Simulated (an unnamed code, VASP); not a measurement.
# Cross-check of Sn between VASP and the unnamed code, part 3 of 5

Aim: how closely do two programs agree when they are given the same cell, functional and k mesh? Of the first pair: The structure shown is the start of the unnamed-code relaxation below; VASP solves that cell, so the two are compared at the walk's first step.

VASP 6.6.1 and the unnamed code.

So far: The starting structure; the unnamed code: relaxation, r2SCAN; VASP: single point, r2SCAN, start cell, pair 1.

## 3. VASP: single point, r2SCAN, start cell, pair 1 (continued)

Level of this step: r2SCAN; plane waves and PAW (Sn_d) (VASP).

Numbers of over 12 decimals in the logs are rounded to 6 here.

Parts of OUTCAR (step 3):

```text
ion  position               nearest neighbor table
   1  0.501  0.501  0.501-   2 2.80   2 2.80   2 2.80   2 2.84
   2  0.749  0.749  0.749-   1 2.80   1 2.80   1 2.80   1 2.84

  LATTYP: Found a trigonal (rhomboedric) cell.
 ALAT       =     4.6281934699
 COS(alpha) =     0.5164761565

 Subroutine GETGRP returns: Found 12 space group operations
 (whereof  6 operations were pure point group operations)

The static configuration has the point symmetry C_3v.
 The point group associated with its full space group is D_3d.

   k-points           NKPTS =   1728   k-points in BZ     NKDIM =   1728   number of bands    NBANDS=     20

   dimension x,y,z NGX =    32 NGY =   32 NGZ =   32
   dimension x,y,z NGXF=    64 NGYF=   64 NGZF=   64

   ENCUT  =  440.0 eV  32.34 Ry    5.69 a.u.   7.92  7.92  7.92*2*pi/ulx,y,z

   NELECT =      28.0000    total number of electrons

 k-points in reciprocal lattice and weights: Points of the shifted mesh
   0.04166667  0.04166667  0.04166667       0.001
   0.04166667  0.04166667  0.12500000       0.001
   0.04166667  0.04166667  0.20833333       0.001
   0.04166667  0.04166667  0.29166667       0.001
   0.04166667  0.04166667  0.37500000       0.001
   0.04166667  0.04166667  0.45833333       0.001
   0.04166667  0.04166667  0.54166667       0.001
   0.04166667  0.04166667  0.62500000       0.001
   0.04166667  0.04166667  0.70833333       0.001
[...]
0.95833333  0.95833333  0.87500000       0.001
   0.95833333  0.95833333  0.95833333       0.001

 average (electrostatic) potential at core
       1-107.0263       2-107.0263

 E-fermi :   5.7214

 k-point     1 :       0.0417    0.0417    0.0417
  band No.  band energies     occupation
    ...
     10     -16.4121      2.00000
     11      -5.5380      2.00000
     12       4.6604      2.00000
     13       5.5916      2.00000
     14       5.5916      2.00000
     15       5.9240      0.00000
     16       7.7444      0.00000
     17       7.9222      0.00000
     18       7.9222      0.00000
     19      11.0737      0.00000
    ...

 k-point     2 :       0.0417    0.0417    0.1250
  band No.  band energies     occupation
    ...
     10     -16.3956      2.00000
     11      -5.4433      2.00000
     12       3.7507      2.00000
     13       5.0715      2.00000
     14       5.5067      2.00000
     15       6.4541      0.00000
     16       8.0309      0.00000
     17       8.0327      0.00000
     18       8.4283      0.00000
     19      11.5354      0.00000
    ...

 k-point     3 :       0.0417    0.0417    0.2083
  band No.  band energies     occupation
    ...
     10     -16.3825      2.00000
     11      -5.2080      2.00000
     12       2.4724      2.00000
     13       4.6386      2.00000
     14       5.2004      2.00000
     15       6.4409      0.00000
     16       8.3976      0.00000
     17       8.5426      0.00000
     18       9.3986      0.00000
     19      12.2088      0.00000
    ...

  Total        0.7166153      0.7166153      0.7166153     -0.3164137     -0.3164137     -0.3164137
  in kB       16.7988916     16.7988916     16.7988916     -7.4173691     -7.4173691     -7.4173691
  external PRESSURE =      16.7988916 kB  Pullay stress =       0.0000000 kB

  energy-cutoff  :      440.00
  volume of cell :       68.35
      direct lattice vectors                 reciprocal lattice vectors
     0.054148000  3.272403000  3.272403000    -0.156638542  0.154088855  0.154088855
     3.272403000  0.054148000  3.272403000     0.154088855 -0.156638542  0.154088855
     3.272403000  3.272403000  0.054148000     0.154088855  0.154088855 -0.156638542

 POSITION                                       TOTAL-FORCE (eV/Angst)
 -----------------------------------------------------------------------------------
      3.30426      3.30426      3.30426         0.061644      0.061644      0.061644
      4.94443      4.94443      4.94443        -0.061644     -0.061644     -0.061644
 -----------------------------------------------------------------------------------
    total drift:                               -0.000000     -0.000000     -0.000000

  FREE ENERGIE OF THE ION-ELECTRON SYSTEM (eV)
  ---------------------------------------------------
  free  energy   TOTEN  =       -49.4757911591 eV

  energy  without entropy=      -49.4757911591  energy(sigma->0) =      -49.47579116

 total charge
# of ion       s       p       d       tot
------------------------------------------
    1        1.125   1.280   9.965  12.370
    2        1.125   1.280   9.965  12.370
--------------------------------------------------
tot          2.250   2.561  19.929  24.740

[... 3 further parts left out ...]
```

The run ends at a pressure of 1.68 GPa, with forces up to 0.11 eV/Å.

## 4. Side by side

Known differences besides the potentials themselves: VASP keeps PBE cores, the unnamed code makes them for the functional; the cutoff is 500 eV in the unnamed code and 440 eV in VASP. Total energies have different zeros and are not compared.

Forces (eV/Å; atoms numbered as in POSCAR):

```
atom         unnamed x, y, z            VASP x, y, z
 Sn1     0.062, 0.062, 0.062     0.062, 0.062, 0.062
 Sn2  -0.062, -0.062, -0.062  -0.062, -0.062, -0.062
```

The forces differ by 0.4 meV/Å r.m.s., which is 0.7 % of the r.m.s. force of 0.062 eV/Å (both taken over all components).

## 5. The unnamed code: relaxation, r2SCAN

This run makes the geometry at which the two programs are then compared. The cell compared in this pair holds 68.69 Å³, against 68.35 Å³ for the pair before.

The structure compared here is the end of the unnamed-code relaxation.

This is the run of step 2 again, met here at its other cell.

Run times and hardware (r2SCAN, Sn, 2 atoms, k-mesh 12×12×12), on shared hosts:

| program | run | cutoff | hardware | wall time |
| --- | --- | --- | --- | --- |
| VASP | SCF | 550 eV | 2 MPI ranks of Intel Xeon 6975P-C (Granite Rapids) | not given |
| VASP | SCF | 440 eV | 2 MPI ranks of Intel Xeon 6975P-C (Granite Rapids) | not given |
| unnamed code | cell relaxation | 500 eV | 4 threads of Arm Neoverse N1 | 91 s |

(Part 3 of 5 ends here.)

[Lines on the potential files, build, host, timing and source positions are cut from VASP's logs without a mark.]

[Logs are printed without paths, hosts, clocks, repeated set-up lines and the standing remarks that a program may print on its own settings, such as how far it seeks lower states.]

[Hosts, paths, dates, database ids (printed as entryN), source tags and the programs' standing remarks are cut or masked in the printed files.]

[VASP runs that did not converge can be left out without a line of their own.]
